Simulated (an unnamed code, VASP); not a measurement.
# KCeS2: VASP beside the unnamed code, part 2 of 3

Aim: how closely do two programs agree when they are given the same cell, functional and k mesh?

VASP 6.6.1 and the unnamed code.

So far. Step 2 (unnamed code: single point, PBE, DFT+U): The run ends at a pressure of 1.11 GPa, with forces up to 0.13 eV/Å.

In doubt: a part-filled 4f shell, where there is one, can sit in one of many states, so energies may not be the lowest and differences between runs may mislead; derivatives with an open 4f shell can jump between states, which bears on forces and vibrations.

### 3. VASP: single point, PBE, DFT+U

Level of this step: PBE, DFT+U (Ce f 6 eV), spin-polarised from a ferromagnetic start (one magnetic atom a cell); plane waves and PAW (K_sv, Ce, S) (VASP).

The same cell, functional, mesh and smearing now go to VASP, with its own data sets and cutoff.

Lines of VASP's logs that name or quote its potential files are left out.

INCAR

```
SYSTEM = KCeS2
PREC = Accurate
ENCUT = 350
EDIFF = 1E-06
NELM = 150
ISMEAR = -1
SIGMA = 0.02
LREAL = .FALSE.
ALGO = Normal
GGA = PE
NBANDS = 24
ISPIN = 2
MAGMOM = 0 1 0 0
LDAU = .TRUE.
LDAUTYPE = 2
LDAUL = -1 3 -1
LDAUU = 0 6 0
LDAUJ = 0 0 0
LDAUPRINT = 1
LASPH = .TRUE.
LMAXMIX = 6
AMIX = 0.2
BMIX = 1E-04
AMIX_MAG = 0.8
BMIX_MAG = 1E-04
LORBIT = 11
LWAVE = .FALSE.
LCHARG = .TRUE.
KPAR = 4
```

POSCAR

```
KCeS2
1.0
    2.1179186841      1.2227809224      7.3250765712
   -2.1179186841      1.2227809224      7.3250765712
    0.0000000000     -2.4455618448      7.3250765712
K Ce S
1 1 2
Direct
    0.5000000000      0.5000000000      0.5000000000
    0.0000000000      0.0000000000      0.0000000000
    0.2638819200      0.2638819200      0.2638819200
    0.7361180800      0.7361180800      0.7361180800
```

KPOINTS

```
Automatic mesh
0
Gamma
6 6 6
0 0 0
```

Potentials, in the order of the species: K_sv, Ce and S (PBE family, release 64).

On the command line:

```bash
> mpirun -np 4 vasp_std
```

Numbers of over 12 decimals in the logs are rounded to 6 here.

The program printed:

```text
[banner, memory and clock lines left out]
running    4 mpi-ranks, on    1 nodes
 distrk:  each k-point on    1 cores,    4 groups
 distr:  one band on    1 cores,    1 groups

 POSCAR found type information on POSCAR K CeS
 POSCAR found :  3 types and       4 ions
 LDA part: xc-table for (Slater+PW92), standard interpolation
 POSCAR, INCAR and KPOINTS ok, starting setup
 FFT: planning ... GRIDC
 FFT: planning ... GRID_SOFT
 FFT: planning ... GRID
 WAVECAR not read
 entering main loop
       N       E                     dE             d eps       ncg     rms          rms(c)
DAV:   1     0.283733032624E+03    0.28373E+03   -0.10693E+04  3072   0.101E+03
DAV:   2     0.158843324444E+02   -0.26785E+03   -0.25014E+03  3976   0.262E+02
DAV:   3    -0.195765864128E+02   -0.35461E+02   -0.34937E+02  4064   0.112E+02
DAV:   4    -0.218626922512E+02   -0.22861E+01   -0.22753E+01  5176   0.238E+01
DAV:   5    -0.219891309324E+02   -0.12644E+00   -0.12635E+00  4696   0.573E+00    0.113E+01
DAV:   6    -0.197515101055E+02    0.22376E+01   -0.77258E+00  4304   0.127E+01    0.744E+00
DAV:   7    -0.199034805826E+02   -0.15197E+00   -0.13983E+00  5216   0.542E+00    0.661E+00
DAV:   8    -0.208174191836E+02   -0.91394E+00   -0.55711E+00  4800   0.673E+00    0.558E+00
DAV:   9    -0.214542364656E+02   -0.63682E+00   -0.59345E-01  5152   0.564E+00    0.369E+00
DAV:  10    -0.215823842214E+02   -0.12815E+00   -0.43728E-01  5240   0.454E+00    0.207E+00
DAV:  11    -0.218940994670E+02   -0.31172E+00   -0.57333E-02  4912   0.257E+00    0.933E-01
DAV:  12    -0.219006985697E+02   -0.65991E-02   -0.29456E-02  4760   0.127E+00    0.447E-01
DAV:  13    -0.218988205033E+02    0.18781E-02   -0.13622E-02  4432   0.971E-01    0.171E-01
DAV:  14    -0.218996519291E+02   -0.83143E-03   -0.16105E-03  5176   0.250E-01    0.119E-01
[...]
DAV:  18    -0.219008636291E+02   -0.70573E-04   -0.51442E-05  4904   0.520E-02    0.251E-02
DAV:  19    -0.219010345520E+02   -0.17092E-03   -0.39818E-04  4768   0.173E-01    0.205E-02
DAV:  20    -0.219010955171E+02   -0.60965E-04   -0.14527E-04  5080   0.887E-02    0.168E-02
DAV:  21    -0.219011525519E+02   -0.57035E-04   -0.18893E-04  4688   0.119E-01    0.116E-02
DAV:  22    -0.219011730895E+02   -0.20538E-04   -0.74208E-05  5064   0.653E-02    0.621E-03
DAV:  23    -0.219011787024E+02   -0.56129E-05   -0.12966E-05  4392   0.286E-02    0.244E-03
DAV:  24    -0.219011798229E+02   -0.11206E-05   -0.18412E-06  3512   0.946E-03    0.158E-03
DAV:  25    -0.219011799999E+02   -0.17695E-06   -0.16538E-07  3048   0.493E-03
   1 F= -.21901180E+02 E0= -.21901180E+02  d E =-.502955E-11  mag=     1.0000
```

Hardware: 4 MPI ranks of Intel Xeon Platinum 8488C (Sapphire Rapids), shared host.

Parts of OUTCAR (step 3):

```text
ion  position               nearest neighbor table
   1  0.500  0.500  0.500-   3 3.25   3 3.25   4 3.25   4 3.25   3 3.25   4 3.25
   2  0.000  0.000  0.000-   4 2.88   4 2.88   3 2.88   3 2.88   4 2.88   3 2.88
   3  0.264  0.264  0.264-   2 2.88   2 2.88   2 2.88   1 3.25   1 3.25   1 3.25
   4  0.736  0.736  0.736-   2 2.88   2 2.88   2 2.88   1 3.25   1 3.25   1 3.25

  LATTYP: Found a trigonal (rhomboedric) cell.
 ALAT       =     7.7225332314
 COS(alpha) =     0.8495718940

 Subroutine GETGRP returns: Found 12 space group operations
 (whereof 12 operations were pure point group operations)

The static configuration has the point symmetry D_3d.

 Found     32 irreducible k-points:

   k-points           NKPTS =     32   k-points in BZ     NKDIM =     32   number of bands    NBANDS=     24

   dimension x,y,z NGX =    48 NGY =   48 NGZ =   48
   dimension x,y,z NGXF=    96 NGYF=   96 NGZF=   96

   ENCUT  =  350.0 eV  25.72 Ry    5.07 a.u.  11.78 11.78 11.78*2*pi/ulx,y,z

   NELECT =      33.0000    total number of electrons

 k-points in reciprocal lattice and weights: Automatic mesh
   0.00000000  0.00000000  0.00000000       0.005
   0.16666667  0.00000000  0.00000000       0.028
   0.33333333  0.00000000 -0.00000000       0.028
   0.50000000 -0.00000000 -0.00000000       0.014
   0.16666667  0.16666667  0.00000000       0.028
   0.33333333  0.16666667 -0.00000000       0.056
   0.50000000  0.16666667 -0.00000000       0.056
  -0.33333333  0.16666667  0.00000000       0.056
  -0.16666667  0.16666667  0.00000000       0.028
[...]
-0.33333333  0.50000000  0.33333333       0.028
   0.50000000  0.50000000  0.50000000       0.005

atom =   2  type =  2  l = 3

 onsite density matrix

spin component  1

  0.4306  0.0000  0.0000  0.4775 -0.0000  0.0000  0.0000
  0.0000  0.0119  0.0000 -0.0000  0.0030 -0.0000  0.0000
  0.0000  0.0000  0.0046  0.0000 -0.0000  0.0030 -0.0000
  0.4775 -0.0000  0.0000  0.5729 -0.0000  0.0000 -0.0000
 -0.0000  0.0030 -0.0000 -0.0000  0.0046  0.0000  0.0000
  0.0000 -0.0000  0.0030  0.0000  0.0000  0.0119  0.0000
  0.0000  0.0000 -0.0000 -0.0000  0.0000  0.0000  0.0046

spin component  2

  0.0095  0.0000  0.0000 -0.0077 -0.0000 -0.0000  0.0000
  0.0000  0.0101  0.0000 -0.0000  0.0024 -0.0000  0.0000
  0.0000  0.0000  0.0042 -0.0000 -0.0000  0.0024 -0.0000
 -0.0077 -0.0000 -0.0000  0.0064 -0.0000  0.0000 -0.0000
 -0.0000  0.0024 -0.0000 -0.0000  0.0042  0.0000  0.0000
 -0.0000 -0.0000  0.0024  0.0000  0.0000  0.0101  0.0000
  0.0000  0.0000 -0.0000 -0.0000  0.0000  0.0000  0.0043

 occupancies and eigenvectors

  o =  0.0001  v =  0.0000  0.0000  0.0000  0.0000  0.0000  0.0000  0.0000 -0.6340  0.0000  0.0000 -0.7733 -0.0000  0.0000  0.0000      0.0000  0.0000  0.0000  0.0000  0.0000  0.0000  0.0000  0.0000  0.0000  0.0000  0.0000  0.0000  0.0000  0.0000
  o =  0.0034  v =  0.0000  0.0000  0.0000  0.0000  0.0000  0.0000  0.0000  0.0000  0.3295 -0.0000  0.0000 -0.9441  0.0000  0.0000      0.0000  0.0000  0.0000  0.0000  0.0000  0.0000  0.0000  0.0000  0.0000  0.0000  0.0000  0.0000  0.0000  0.0000
  o =  0.0034  v =  0.0000  0.0000  0.0000  0.0000  0.0000  0.0000  0.0000 -0.0000  0.0000  0.9441  0.0000 -0.0000 -0.3295  0.0000      0.0000  0.0000  0.0000  0.0000  0.0000  0.0000  0.0000  0.0000  0.0000  0.0000  0.0000  0.0000  0.0000  0.0000
  o =  0.0036  v =  0.0000  0.3323 -0.0000 -0.0000 -0.9432  0.0000  0.0000  0.0000  0.0000  0.0000  0.0000  0.0000  0.0000  0.0000      0.0000  0.0000  0.0000  0.0000  0.0000  0.0000  0.0000  0.0000  0.0000  0.0000  0.0000  0.0000  0.0000  0.0000
  o =  0.0036  v = -0.0000  0.0000  0.9432  0.0000 -0.0000 -0.3323  0.0000  0.0000  0.0000  0.0000  0.0000  0.0000  0.0000  0.0000      0.0000  0.0000  0.0000  0.0000  0.0000  0.0000  0.0000  0.0000  0.0000  0.0000  0.0000  0.0000  0.0000  0.0000
[...]
o =  0.0046  v = -0.0000  0.0000  0.0000  0.0000 -0.0000 -0.0000 -1.0000  0.0000  0.0000  0.0000  0.0000  0.0000  0.0000  0.0000      0.0000  0.0000  0.0000  0.0000  0.0000  0.0000  0.0000  0.0000  0.0000  0.0000  0.0000  0.0000  0.0000  0.0000
  o =  0.0109  v =  0.0000  0.0000  0.0000  0.0000  0.0000  0.0000  0.0000 -0.0000  0.9441 -0.0000  0.0000  0.3295 -0.0000  0.0000      0.0000  0.0000  0.0000  0.0000  0.0000  0.0000  0.0000  0.0000  0.0000  0.0000  0.0000  0.0000  0.0000  0.0000
  o =  0.0109  v =  0.0000  0.0000  0.0000  0.0000  0.0000  0.0000  0.0000  0.0000  0.0000  0.3295 -0.0000  0.0000  0.9441  0.0000      0.0000  0.0000  0.0000  0.0000  0.0000  0.0000  0.0000  0.0000  0.0000  0.0000  0.0000  0.0000  0.0000  0.0000
  o =  0.0130  v =  0.0000  0.9432  0.0000 -0.0000  0.3323  0.0001  0.0000  0.0000  0.0000  0.0000  0.0000  0.0000  0.0000  0.0000      0.0000  0.0000  0.0000  0.0000  0.0000  0.0000  0.0000  0.0000  0.0000  0.0000  0.0000  0.0000  0.0000  0.0000
  o =  0.0130  v = -0.0000  0.0001 -0.3323  0.0000  0.0000 -0.9432  0.0000  0.0000  0.0000  0.0000  0.0000  0.0000  0.0000  0.0000      0.0000  0.0000  0.0000  0.0000  0.0000  0.0000  0.0000  0.0000  0.0000  0.0000  0.0000  0.0000  0.0000  0.0000
  o =  0.0158  v =  0.0000  0.0000  0.0000  0.0000  0.0000  0.0000  0.0000 -0.7733 -0.0000  0.0000  0.6340 -0.0000  0.0000  0.0000      0.0000  0.0000  0.0000  0.0000  0.0000  0.0000  0.0000  0.0000  0.0000  0.0000  0.0000  0.0000  0.0000  0.0000
  o =  0.0190  v = -0.7574 -0.0000  0.0000  0.6530 -0.0000  0.0000  0.0000  0.0000  0.0000  0.0000  0.0000  0.0000  0.0000  0.0000      0.0000  0.0000  0.0000  0.0000  0.0000  0.0000  0.0000  0.0000  0.0000  0.0000  0.0000  0.0000  0.0000  0.0000
  o =  0.9845  v = -0.6530  0.0000 -0.0000 -0.7574  0.0000 -0.0000 -0.0000  0.0000  0.0000  0.0000  0.0000  0.0000  0.0000  0.0000      0.0000  0.0000  0.0000  0.0000  0.0000  0.0000  0.0000  0.0000  0.0000  0.0000  0.0000  0.0000  0.0000  0.0000

 average (electrostatic) potential at core
       1 -33.7041       2 -79.9819       3 -87.0619       4 -87.0619

 E-fermi :   2.6931

 spin component 1
 k-point     1 :       0.0000    0.0000    0.0000
  band No.  band energies     occupation
    ...
     13       0.7150      1.00000
     14       0.9872      1.00000
     15       2.0589      1.00000
     16       2.2478      1.00000
     17       2.2478      1.00000
     18       5.7480      0.00000
     19       5.7480      0.00000
     20       6.2389      0.00000
     21       6.2647      0.00000
     22       7.2942      0.00000
    ...

 k-point     2 :       0.1667    0.0000    0.0000
  band No.  band energies     occupation
    ...
     13       0.8292      1.00000
     14       1.0224      1.00000
     15       1.5226      1.00000
     16       2.0553      1.00000
     17       2.1210      1.00000
     18       5.5710      0.00000
     19       6.1377      0.00000
     20       6.3937      0.00000
     21       6.8114      0.00000
     22       7.0362      0.00000
    ...

 k-point     3 :       0.3333    0.0000   -0.0000
  band No.  band energies     occupation
    ...
     13       0.9691      1.00000
     14       1.0213      1.00000
     15       1.1553      1.00000
     16       1.8559      1.00000
     17       1.8894      1.00000
     18       5.2518      0.00000
     19       6.6148      0.00000
     20       6.7805      0.00000
     21       6.8132      0.00000
     22       7.2666      0.00000
    ...

 k-point     4 :       0.5000   -0.0000   -0.0000
  band No.  band energies     occupation
    ...
     13       1.0174      1.00000
     14       1.0573      1.00000
     15       1.1002      1.00000
     16       1.6028      1.00000
     17       1.8494      1.00000
     18       5.1075      0.00000
     19       6.8027      0.00000
     20       6.8966      0.00000
     21       7.1027      0.00000
     22       7.3224      0.00000
    ...

 k-point     5 :       0.1667    0.1667    0.0000
  band No.  band energies     occupation
    ...
     13       0.8497      1.00000
     14       1.0232      1.00000
     15       1.4963      1.00000
     16       2.0180      1.00000
     17       2.0926      1.00000
     18       5.5820      0.00000
     19       6.1126      0.00000
     20       6.3523      0.00000
     21       6.9785      0.00000
     22       7.0055      0.00000
    ...

 k-point     6 :       0.3333    0.1667   -0.0000
  band No.  band energies     occupation
    ...
     13       0.7873      1.00000
     14       1.0513      1.00000
     15       1.3069      1.00000
     16       1.6070      1.00000
     17       2.0516      1.00000
     18       5.7272      0.00000
     19       5.8829      0.00000
     20       6.7966      0.00000
     21       6.9123      0.00000
     22       7.2229      0.00000
    ...

  Total        0.9543766      0.9543766      0.8429464      0.0000000     -0.0000000     -0.0000000
  in kB       13.4341129     13.4341129     11.8655856      0.0000000     -0.0000000     -0.0000000
  external PRESSURE =      12.9112705 kB  Pullay stress =       0.0000000 kB

  energy-cutoff  :      350.00
  volume of cell :      113.82
      direct lattice vectors                 reciprocal lattice vectors
     2.117918684  1.222780922  7.325076571     0.236080830  0.136301331  0.045505781
    -2.117918684  1.222780922  7.325076571    -0.236080830  0.136301331  0.045505781
     0.000000000 -2.445561845  7.325076571     0.000000000 -0.272602661  0.045505781

 POSITION                                       TOTAL-FORCE (eV/Angst)
 -----------------------------------------------------------------------------------
      0.00000      0.00000     10.98761         0.000000      0.000000      0.000000
      0.00000      0.00000      0.00000        -0.000000     -0.000000      0.000000
      0.00000      0.00000      5.79887        -0.000000      0.000000     -0.167008
      0.00000      0.00000     16.17636        -0.000000     -0.000000      0.167008
 -----------------------------------------------------------------------------------
    total drift:                               -0.000000     -0.000000     -0.000000

  FREE ENERGIE OF THE ION-ELECTRON SYSTEM (eV)
  ---------------------------------------------------
  free  energy   TOTEN  =       -21.9011799999 eV

  energy  without entropy=      -21.9011799999  energy(sigma->0) =      -21.90118000

 total charge
# of ion       s       p       d       f       tot
--------------------------------------------------
    1        1.959   5.580   0.031   0.000   7.570
    2        2.014   5.753   0.645   1.086   9.498
    3        1.324   2.445   0.000   0.000   3.769
    4        1.324   2.445   0.000   0.000   3.769
--------------------------------------------------
tot          6.621  16.224   0.676   1.086  24.606

 magnetization (x)
# of ion       s       p       d       f       tot
--------------------------------------------------
    1       -0.000  -0.000  -0.000   0.000  -0.000
    2       -0.004  -0.007   0.009   0.991   0.990
    3       -0.001  -0.008   0.000   0.000  -0.009
    4       -0.001  -0.008   0.000   0.000  -0.009
--------------------------------------------------
tot         -0.005  -0.024   0.009   0.991   0.971

[... 6 further parts left out ...]
```

The run ends at a pressure of 1.29 GPa, with forces up to 0.17 eV/Å.

### 4. Comparison

Known differences besides the PAW data sets themselves: U acts on the PAW sphere in VASP and on atomic orbitals in the unnamed code, so only states and trends compare; the cutoff is 420 eV in the unnamed code and 350 eV in VASP; site moments are counted in spheres of each program's own size. Total energies have different zeros and are not compared.

Compared:

| quantity | unnamed code | VASP | difference |
| --- | --- | --- | --- |
| pressure (GPa) | 1.11 | 1.29 | -0.18 |
| gap on the k mesh (eV) | 2.364 | 2.389 | -0.025 |
| total moment (μB) | 1.00 | 1.00 | 0.00 |
| moment on Ce2 (μB) | 0.98 | 0.99 | -0.01 |

Forces (eV/Å; atoms numbered as in POSCAR):

| atom | unnamed code x, y, z | VASP x, y, z |
| --- | --- | --- |
| K1 | 0.000, 0.000, 0.000 | 0.000, 0.000, 0.000 |
| Ce2 | 0.000, 0.000, 0.000 | 0.000, 0.000, 0.000 |
| S3 | 0.000, 0.000, -0.128 | 0.000, 0.000, -0.167 |
| S4 | 0.000, 0.000, 0.128 | 0.000, 0.000, 0.167 |

The forces differ by 16 meV/Å r.m.s., which is 23.1 % of the r.m.s. force of 0.07 eV/Å (both taken over all components).

(Part 2 of 3 ends here.)

[Lines on the potential files, build, host, timing and source positions are cut from VASP's logs without a mark.]

[Logs are printed without paths, hosts, clocks, repeated set-up lines and the standing remarks that a program may print on its own settings, such as how far it seeks lower states.]

[Hosts, paths, dates, database ids (printed as entryN), source tags and the programs' standing remarks are cut or masked in the printed files.]
